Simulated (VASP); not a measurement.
# InAg3 (Pm-3m) in VASP: further runs

InAg3 is run at these levels: r2SCAN; tasks: single point.

Everything below comes from runs of VASP 6.6.1. Logs are shortened: lines on timing, memory, paths and dates and some standing lists are left out, and cuts for length are marked.

**1. The cell of the first run**

The structure is cubic, space group Pm-3m (No. 221). The conventional cell has a = 4.101 Å, b = 4.101 Å, c = 4.101 Å, α = 90.00°, β = 90.00°, γ = 90.00°. Within 3.8 Å of In (site symmetry m-3m) lie 12 Ag at 2.90 Å. Within 3.8 Å of Ag (site symmetry 4/mmm) lie 4 In at 2.90 Å and 8 Ag at 2.90 Å.

**2. Single point, r2SCAN (17.24 Å³/atom)**

The input, POSCAR:

```
InAg3
1.0
    4.1006258035      0.0000000000      0.0000000000
    0.0000000000      4.1006258035      0.0000000000
    0.0000000000      0.0000000000      4.1006258035
In Ag
1 3
Direct
    0.0000000000      0.0000000000      0.0000000000
    0.0000000000      0.5000000000      0.5000000000
    0.5000000000      0.0000000000      0.5000000000
    0.5000000000      0.5000000000      0.0000000000
```

The input, INCAR.step1:

```
SYSTEM = InAg3
PREC = Accurate ; ENCUT = 520
ISMEAR = 0 ; SIGMA = 0.1
LREAL = .False. ; LASPH = .True.
NELM = 80 ; NBANDS = 31
GGA = PE ; ALGO = Normal
EDIFF = 1E-4 ; LWAVE = .True.
LCHARG = .False.
```

The input, INCAR.step2:

```
SYSTEM = InAg3
PREC = Accurate ; ENCUT = 520
EDIFF = 1E-6 ; ISMEAR = 0
SIGMA = 0.1 ; LREAL = .False.
LASPH = .True. ; NELM = 80
ALGO = Normal ; ISIF = 2
LWAVE = .False. ; LCHARG = .False.
METAGGA = R2SCAN ; LMIXTAU = .True.
NBANDS = 31 ; ISTART = 1
```

The input, KPOINTS:

```
regular mesh
0
Gamma
  10 10 10
  0 0 0
```

Potentials or basis: VASP PAW PBE potentials, release 64 (In_d, Ag).

On the command line:

```
> cat potpaw_PBE.64/In_d/POTCAR potpaw_PBE.64/Ag/POTCAR > POTCAR
> cp INCAR.step1 INCAR
> mpirun -np 1 vasp_std > vasp.out
> cp INCAR.step2 INCAR
> mpirun -np 1 vasp_std > vasp.out
```

OUTCAR:

```text
SYSTEM = InAg3
   PREC = Accurate
   ENCUT = 520
   EDIFF = 1E-6
   ISMEAR = 0
   LREAL = .False.
   LASPH = .True.
   NELM = 80
   ISIF = 2
   METAGGA = R2SCAN
   ISTART = 1

 ion  position               nearest neighbor table
   1  0.000  0.000  0.000-   2 2.90   3 2.90   4 2.90   2 2.90   3 2.90   2 2.90   4 2.90   2 2.90
                             3 2.90   4 2.90   3 2.90   4 2.90
   2  0.000  0.500  0.500-   1 2.90   3 2.90   4 2.90   1 2.90   4 2.90   1 2.90   3 2.90   1 2.90
                             3 2.90   4 2.90   4 2.90   3 2.90
   3  0.500  0.000  0.500-   1 2.90   2 2.90   4 2.90   1 2.90   4 2.90   2 2.90   4 2.90   4 2.90
                             1 2.90   2 2.90   1 2.90   2 2.90
   4  0.500  0.500  0.000-   1 2.90   2 2.90   3 2.90   2 2.90   3 2.90   1 2.90   3 2.90   3 2.90
                             1 2.90   2 2.90   2 2.90   1 2.90

  LATTYP: Found a simple cubic cell.
 ALAT       =     4.1006258035

  Lattice vectors:

 A1 = (   4.1006258035,   0.0000000000,   0.0000000000)
 A2 = (   0.0000000000,   4.1006258035,   0.0000000000)
 A3 = (   0.0000000000,   0.0000000000,   4.1006258035)

Analysis of symmetry for initial positions (statically):
=====================================================================
 Subroutine PRICEL returns:
 Original cell was already a primitive cell.

 Routine SETGRP: Setting up the symmetry group for a
 simple cubic supercell.

 Subroutine GETGRP returns: Found 48 space group operations
 (whereof 48 operations were pure point group operations)
 out of a pool of 48 trial point group operations.

The static configuration has the point symmetry O_h .

Analysis of symmetry for dynamics (positions and initial velocities):
=====================================================================
 Subroutine PRICEL returns:
 Original cell was already a primitive cell.

 Routine SETGRP: Setting up the symmetry group for a
 simple cubic supercell.

 Subroutine GETGRP returns: Found 48 space group operations
 (whereof 48 operations were pure point group operations)
 out of a pool of 48 trial point group operations.

The dynamic configuration has the point symmetry O_h .

 Subroutine INISYM returns: Found 48 space group operations
 (whereof 48 operations are pure point group operations),
 and found     1 'primitive' translations

----------------------------------------------------------------------------------------

                                     Primitive cell

  volume of cell :      68.9526

  direct lattice vectors                    reciprocal lattice vectors
     4.100625803  0.000000000  0.000000000     0.243865217  0.000000000  0.000000000
     0.000000000  4.100625803  0.000000000     0.000000000  0.243865217  0.000000000
     0.000000000  0.000000000  4.100625803     0.000000000  0.000000000  0.243865217

  length of vectors
     4.100625803  4.100625803  4.100625803     0.243865217  0.243865217  0.243865217

  position of ions in fractional coordinates (direct lattice)
     0.000000000  0.000000000  0.000000000
     0.000000000  0.500000000  0.500000000
     0.500000000  0.000000000  0.500000000
     0.500000000  0.500000000  0.000000000

  ion indices of the primitive-cell ions
   primitive index   ion index
                 1           1
                 2           2
                 3           3
                 4           4

----------------------------------------------------------------------------------------

 KPOINTS: regular mesh

Automatic generation of k-mesh.
 Grid dimensions read from file:
 generate k-points for:   10   10   10

 Generating k-lattice:

  Cartesian coordinates                     Fractional coordinates (reciprocal lattice)
     0.024386522  0.000000000  0.000000000     0.100000000  0.000000000  0.000000000
     0.000000000  0.024386522  0.000000000     0.000000000  0.100000000  0.000000000
     0.000000000  0.000000000  0.024386522     0.000000000  0.000000000  0.100000000

  Length of vectors
     0.024386522  0.024386522  0.024386522

  Shift w.r.t. Gamma in fractional coordinates (k-lattice)
     0.000000000  0.000000000  0.000000000

 Subroutine IBZKPT returns following result:
 ===========================================

 Found     56 irreducible k-points:

 Following reciprocal coordinates:
            Coordinates               Weight
  0.000000  0.000000  0.000000      1.000000
  0.100000  0.000000  0.000000      6.000000
  0.200000  0.000000  0.000000      6.000000
  0.300000  0.000000  0.000000      6.000000
  0.400000  0.000000  0.000000      6.000000
  0.500000  0.000000  0.000000      3.000000
[... 16 lines left out ...]
  0.200000  0.100000  0.100000     24.000000
  0.300000  0.100000  0.100000     24.000000
 [... further k-points ...]
   k-points           NKPTS =     56   k-points in BZ     NKDIM =     56   number of bands    NBANDS=     31
   number of dos      NEDOS =    301   number of ions     NIONS =      4
   total plane-waves  NPLWV =  27000
   dimension x,y,z NGX =    30 NGY =   30 NGZ =   30
   dimension x,y,z NGXF=    60 NGYF=   60 NGZF=   60
   ions per type =               1   3
   NGX,Y,Z   is equivalent  to a cutoff of  12.16, 12.16, 12.16 a.u.
   NGXF,Y,Z  is equivalent  to a cutoff of  24.32, 24.32, 24.32 a.u.
 SYSTEM =  InAg3
   PREC   = accura    normal or accurate (medium, high low for compatibility)
   ISTART =      1    job   : 0-new  1-cont  2-samecut
   ICHARG =      0    charge: 1-file 2-atom 10-const
   ISPIN  =      1    spin polarized calculation?
   LNONCOLLINEAR =      F non collinear calculations
   LSORBIT =      F    spin-orbit coupling
   LASPH  =      T    aspherical Exc in radial PAW
   ENCUT  =  520.0 eV  38.22 Ry    6.18 a.u.   7.62  7.62  7.62*2*pi/ulx,y,z
   NELM   =     80;   NELMIN=  2; NELMDL=  0     # of ELM steps
   EDIFF  = 0.1E-05   stopping-criterion for ELM
   LREAL  =      F    real-space projection
   EDIFFG = 0.1E-04   stopping-criterion for IOM
   NSW    =      0    number of steps for IOM
   IBRION =     -1    ionic relax: 0-MD 1-quasi-New 2-CG
   NFREE  =      0    steps in history (QN), initial steepest desc. (CG)
   ISIF   =      2    stress and relaxation
   ISYM   =      2    0-nonsym 1-usesym 2-fastsym
   POTIM  = 0.5000    time-step for ionic-motion
   TEBEG  =    0.0;   TEEND  =   0.0 temperature during run
   PSTRESS=    0.0 pullay stress
   NELECT =      46.0000    total number of electrons
   NUPDOWN=      -1.0000    fix difference up-down
   EMIN   =  10.00;   EMAX   =-10.00  energy-range for DOS
   EFERMI =   0.00;   METHOD = LEGACY
   ISMEAR =     0;   SIGMA  =   0.10  broadening in eV -4-tet -1-fermi 0-gaus
   EFERMI_NEDOS =   21; number of points for ismear=-14 and -15
   IALGO  =     38    algorithm
   IMIX   =      4    mixing-type and parameters
     AMIX     =   0.40;   BMIX     =  1.00
     AMIX_MAG =   1.60;   BMIX_MAG =  1.00
  volume/ion in A,a.u.               =      17.24       116.33
  Fermi-wavevector in a.u.,A,eV,Ry     =   1.430465  2.703187 27.840659  2.046231
  Thomas-Fermi vector in A             =   2.550307
   LORBIT       =      0    0 simple, 1 ext, 2 COOP (PROOUT), +10 PAW based schemes
   METAGGA = R2SCAN    functional components
   LHFCALC =     F    Hartree Fock is set to
   AEXX    =    0.0000 exact exchange contribution
   IVDW    =     0    specifies the selected vdW correction
   LEPSILON=     F    determine dielectric tensor
   LRPA    =     F    only Hartree local field effects (RPA)
 non-spin polarized calculation
 Gauss-broadening in eV      SIGMA  =   0.10
  energy-cutoff  :      520.00
  volume of cell :       68.95
 maximum number of plane-waves:      1875
   NGX = 15   NGY = 15   NGZ = 15

 number of electron      46.0000009 magnetization

 Free energy of the ion-electron system (eV)
  ---------------------------------------------------
  ext. energy  EPLUGINS =         0.00000000
  ---------------------------------------------------
  free energy    TOTEN  =       -86.72840190 eV

  energy without entropy =      -86.72483252  energy(sigma->0) =      -86.72661721

 E-fermi :   9.8290     XC(G=0): -13.1440

 val. band max:        9.8286657564   @ k =   0.2000   0.1000   0.1000
 cond. band min:       9.8439074459   @ k =   0.5000   0.3000   0.3000
 fundamental gap:      0.0152416895
 Fermi energy:         9.8289798034

 k-point     1 :       0.0000    0.0000    0.0000
  band No.  band energies     occupation
      1      -5.7155      2.00000
      2      -5.7155      2.00000
      3      -5.6764      2.00000
      4      -5.6764      2.00000
      5      -5.6764      2.00000
      6      -0.2502      2.00000
[... 23 lines left out ...]
     30      18.5646      0.00000
     31      19.7751      0.00000

 k-point     2 :       0.1000    0.0000    0.0000
  band No.  band energies     occupation
      1      -5.7125      2.00000
      2      -5.7061      2.00000
      3      -5.6756      2.00000
      4      -5.6740      2.00000
      5      -5.6740      2.00000
      6      -0.1483      2.00000
[... 23 lines left out ...]
     30      18.4129      0.00000
     31      19.3416      0.00000

 k-point     3 :       0.2000    0.0000    0.0000
  band No.  band energies     occupation
      1      -5.7047      2.00000
      2      -5.6817      2.00000
      3      -5.6733      2.00000
      4      -5.6674      2.00000
      5      -5.6674      2.00000
      6       0.1524      2.00000
[... 23 lines left out ...]
     30      17.9141      0.00000
     31      18.4200      0.00000

 k-point     4 :       0.3000    0.0000    0.0000
  band No.  band energies     occupation
      1      -5.6951      2.00000
      2      -5.6704      2.00000
      3      -5.6593      2.00000
      4      -5.6593      2.00000
      5      -5.6514      2.00000
      6       0.6320      2.00000
[... 635 lines left out ...]
     30      17.8996      0.00000
     31      19.5045      0.00000

 k-point    23 :       0.2000    0.1000    0.1000
  band No.  band energies     occupation
      1      -5.6932      2.00000
      2      -5.6779      2.00000
      3      -5.6675      2.00000
      4      -5.6652      2.00000
      5      -5.6643      2.00000
      6       0.3442      2.00000
[... 23 lines left out ...]
     30      18.2716      0.00000
     31      19.4612      0.00000

 k-point    24 :       0.3000    0.1000    0.1000
  band No.  band energies     occupation
      1      -5.6852      2.00000
      2      -5.6686      2.00000
      3      -5.6615      2.00000
      4      -5.6595      2.00000
      5      -5.6424      2.00000
      6       0.8061      2.00000
[... 23 lines left out ...]
     30      18.9591      0.00000
     31      19.0459      0.00000

 [... further k-points ...]
[... 5 lines left out ...]
  --------------------------------------------------------------------------------------
  -------------------------------------------------------------------------------------
  Total        3.0048271      3.0048271      3.0048271      0.0000000      0.0000000     -0.0000000
  in kB       69.8199696     69.8199696     69.8199696      0.0000000      0.0000000     -0.0000000
  external PRESSURE =      69.8199696 kB  Pullay stress =       0.0000000 kB

 VOLUME and BASIS-vectors are now :
 -----------------------------------------------------------------------------
  energy-cutoff  :      520.00
  volume of cell :       68.95
      direct lattice vectors                 reciprocal lattice vectors
     4.100625803  0.000000000  0.000000000     0.243865217  0.000000000  0.000000000
     0.000000000  4.100625803  0.000000000     0.000000000  0.243865217  0.000000000
     0.000000000  0.000000000  4.100625803     0.000000000  0.000000000  0.243865217

 POSITION                                       TOTAL-FORCE (eV/Angst)
 -----------------------------------------------------------------------------------
      0.00000      0.00000      0.00000         0.000000      0.000000      0.000000
      0.00000      2.05031      2.05031         0.000000      0.000000      0.000000
      2.05031      0.00000      2.05031         0.000000      0.000000      0.000000
      2.05031      2.05031      0.00000         0.000000      0.000000      0.000000
 -----------------------------------------------------------------------------------
    total drift:                                0.000000      0.000000     -0.000000

  FREE ENERGIE OF THE ION-ELECTRON SYSTEM (eV)
  ---------------------------------------------------
  free  energy   TOTEN  =       -86.7284019037 eV

  energy  without entropy=      -86.7248325246  energy(sigma->0) =      -86.72661721
```

It took 2.8 min on 1 thread of Intel Xeon 6975P-C (Granite Rapids), shared host; peak memory 0.23 GiB.

Results:

```
Free energy            : -86.7284 eV
Pressure               : 7.0 GPa
Band gap on the k mesh : zero (bands 23 and 24 overlap by 5.43 eV)
```

Levels at points of the mesh, in eV from the Fermi level:
```tsv
k point	band 21	band 22	band 23	band 24	band 25	band 26
(0.00, 0.00, 0.00)	-3.64	-0.35	-0.35	-0.35	3.56	5.14
(0.50, 0.00, 0.00)	-4.30	-3.64	3.42	3.42	3.93	4.58
(0.50, 0.50, 0.00)	-3.37	-2.70	-1.89	-1.89	5.93	6.11
(0.50, 0.50, 0.50)	-2.61	-2.61	-2.61	-0.89	-0.26	2.16
```

Caveat: the cell stands under pressure; the PAW data sets were made with another functional, which shifts forces and pressure a little; spin-orbit coupling is left out, which moves the levels of the heavy elements.

**3. Single point, r2SCAN (17.79 Å³/atom)**

This run uses another cell than the first one, of 17.79 Å³/atom.

The input, POSCAR:

```
InAg3
1.0
    4.1437934579      0.0000000000      0.0000000000
    0.0000000000      4.1437934579      0.0000000000
    0.0000000000      0.0000000000      4.1437934579
In Ag
1 3
Direct
    0.0000000000      0.0000000000      0.0000000000
    0.0000000000      0.5000000000      0.5000000000
    0.5000000000      0.0000000000      0.5000000000
    0.5000000000      0.5000000000      0.0000000000
```

The input, INCAR.step1:

```
SYSTEM = InAg3
PREC = Accurate
ENCUT = 520
ISMEAR = 0
SIGMA = 0.1
LREAL = .False.
LASPH = .True.
NELM = 80
NBANDS = 31
GGA = PE
ALGO = Normal
EDIFF = 1E-4
LWAVE = .True.
LCHARG = .False.
```

The input, INCAR.step2:

```
SYSTEM = InAg3
PREC = Accurate
ENCUT = 520
EDIFF = 1E-6
ISMEAR = 0
SIGMA = 0.1
LREAL = .False.
LASPH = .True.
NELM = 80
ALGO = Normal
ISIF = 2
LWAVE = .False.
LCHARG = .False.
METAGGA = R2SCAN
LMIXTAU = .True.
NBANDS = 31
ISTART = 1
```

The input, KPOINTS:

```
Automatic mesh
0
Gamma
  10 10 10
  0 0 0
```

Potentials or basis: VASP PAW PBE potentials, release 64 (In_d, Ag).

On the command line:

```
> cat potpaw_PBE.64/In_d/POTCAR potpaw_PBE.64/Ag/POTCAR > POTCAR
> cp INCAR.step1 INCAR
> mpirun -np 1 vasp_std > vasp.out
> cp INCAR.step2 INCAR
> mpirun -np 1 vasp_std > vasp.out
```

Run time: 1.9 min. Hardware: 1 thread of Intel Xeon 6975P-C (Granite Rapids), shared host; peak memory 0.25 GiB.

Results (log left out):

| Item | Value |
| --- | --- |
| Free energy | -86.7981 eV |
| Pressure | 3.2 GPa |
| Band gap on the k mesh | zero (bands 23 and 24 overlap by 5.31 eV) |

Levels at points of the mesh, in eV from the Fermi level:
```csv
k point,band 19,band 20,band 21,band 22,band 23,band 24,band 25,band 26,band 27,band 28
"(0.00, 0.00, 0.00)",-3.63,-3.63,-3.63,-0.30,-0.30,-0.30,3.31,4.96,4.96,8.58
"(0.50, 0.00, 0.00)",-4.68,-4.66,-4.25,-3.63,3.32,3.32,3.74,4.50,4.50,5.89
"(0.50, 0.50, 0.00)",-4.69,-4.57,-3.36,-2.63,-1.89,-1.89,5.74,5.96,7.24,7.24
"(0.50, 0.50, 0.50)",-3.86,-3.86,-2.48,-2.48,-2.48,-0.79,-0.42,2.03,2.03,2.03
```

Caveat: the cell stands under pressure; the PAW data sets were made with another functional, which shifts forces and pressure a little; spin-orbit coupling is left out, which moves the levels of the heavy elements.

**4. Single point, r2SCAN**

This run uses another cell than the first one, of 18.34 Å³/atom.

The input, POSCAR:

```
InAg3
1.0
    4.1860799852      0.0000000000      0.0000000000
    0.0000000000      4.1860799852      0.0000000000
    0.0000000000      0.0000000000      4.1860799852
In Ag
1 3
Direct
    0.0000000000      0.0000000000      0.0000000000
    0.0000000000      0.5000000000      0.5000000000
    0.5000000000      0.0000000000      0.5000000000
    0.5000000000      0.5000000000      0.0000000000
```

The input, INCAR.step1:

```
SYSTEM = InAg3
PREC = Accurate ; ENCUT = 520
ISMEAR = 0 ; SIGMA = 0.1
LREAL = .FALSE. ; LASPH = .TRUE.
NELM = 100 ; NBANDS = 31
GGA = PE ; ALGO = Normal
EDIFF = 1E-4 ; LWAVE = .TRUE.
LCHARG = .FALSE.
```

The input, INCAR.step2:

```
SYSTEM = InAg3
PREC = Accurate ; ENCUT = 520
EDIFF = 1E-6 ; ISMEAR = 0
SIGMA = 0.1 ; LREAL = .FALSE.
LASPH = .TRUE. ; NELM = 100
ALGO = Normal ; ISIF = 2
LWAVE = .FALSE. ; LCHARG = .FALSE.
METAGGA = R2SCAN ; LMIXTAU = .TRUE.
NBANDS = 31 ; ISTART = 1
```

The input, KPOINTS:

```
Automatic mesh
0
G
  10 10 10
  0 0 0
```

On the command line:

```
> cat potpaw_PBE.64/In_d/POTCAR potpaw_PBE.64/Ag/POTCAR > POTCAR
> cp INCAR.step1 INCAR
> mpirun -np 1 vasp_std > vasp.out
> cp INCAR.step2 INCAR
> mpirun -np 1 vasp_std > vasp.out
```

Run time: 1.9 min. Hardware: 1 thread of Intel Xeon 6975P-C (Granite Rapids), shared host; peak memory 0.26 GiB.

It converged, with:

```yaml
Free_energy: -86.8208 eV
Pressure: 0.1 GPa
Band_gap_on_the_k_mesh: zero (bands 23 and 24 overlap by 5.21 eV)
```

Levels at points of the mesh, in eV from the Fermi level:
| k point | band 20 | band 21 | band 22 | band 23 | band 24 | band 25 | band 26 | band 27 |
| --- | --- | --- | --- | --- | --- | --- | --- | --- |
| (0.00, 0.00, 0.00) | -3.61 | -3.61 | -0.23 | -0.23 | -0.23 | 3.09 | 4.79 | 4.79 |
| (0.50, 0.00, 0.00) | -4.58 | -4.20 | -3.61 | 3.24 | 3.24 | 3.57 | 4.43 | 4.43 |
| (0.50, 0.50, 0.00) | -4.50 | -3.34 | -2.56 | -1.89 | -1.89 | 5.56 | 5.82 | 7.10 |
| (0.50, 0.50, 0.50) | -3.83 | -2.36 | -2.36 | -2.36 | -0.69 | -0.56 | 1.91 | 1.91 |

Caveat: the PAW data sets were made with another functional, which shifts forces and pressure a little; spin-orbit coupling is left out, which moves the levels of the heavy elements.

**5. The runs side by side**

```tsv
cell	gap on the mesh (eV)	pressure (GPa)
a = 4.101 Å, 4 atoms	none	7.0
a = 4.144 Å, 4 atoms	none	3.2
a = 4.186 Å, 4 atoms	none	0.1
```

Alike in all rows: task single point; level r2SCAN; potentials or basis VASP PAW PBE potentials, release 64 (In_d, Ag); no spin polarisation; k mesh 10 × 10 × 10; cutoff (eV) 520; smearing gaussian 0.1 eV.

Caveats: the PAW data sets were made with another functional, which shifts forces and pressure a little; spin-orbit coupling is left out, which moves the levels of the heavy elements; the cell stands under pressure (at least some runs).

Total energies depend on the potentials used, so only differences within one code and one set of settings carry meaning.
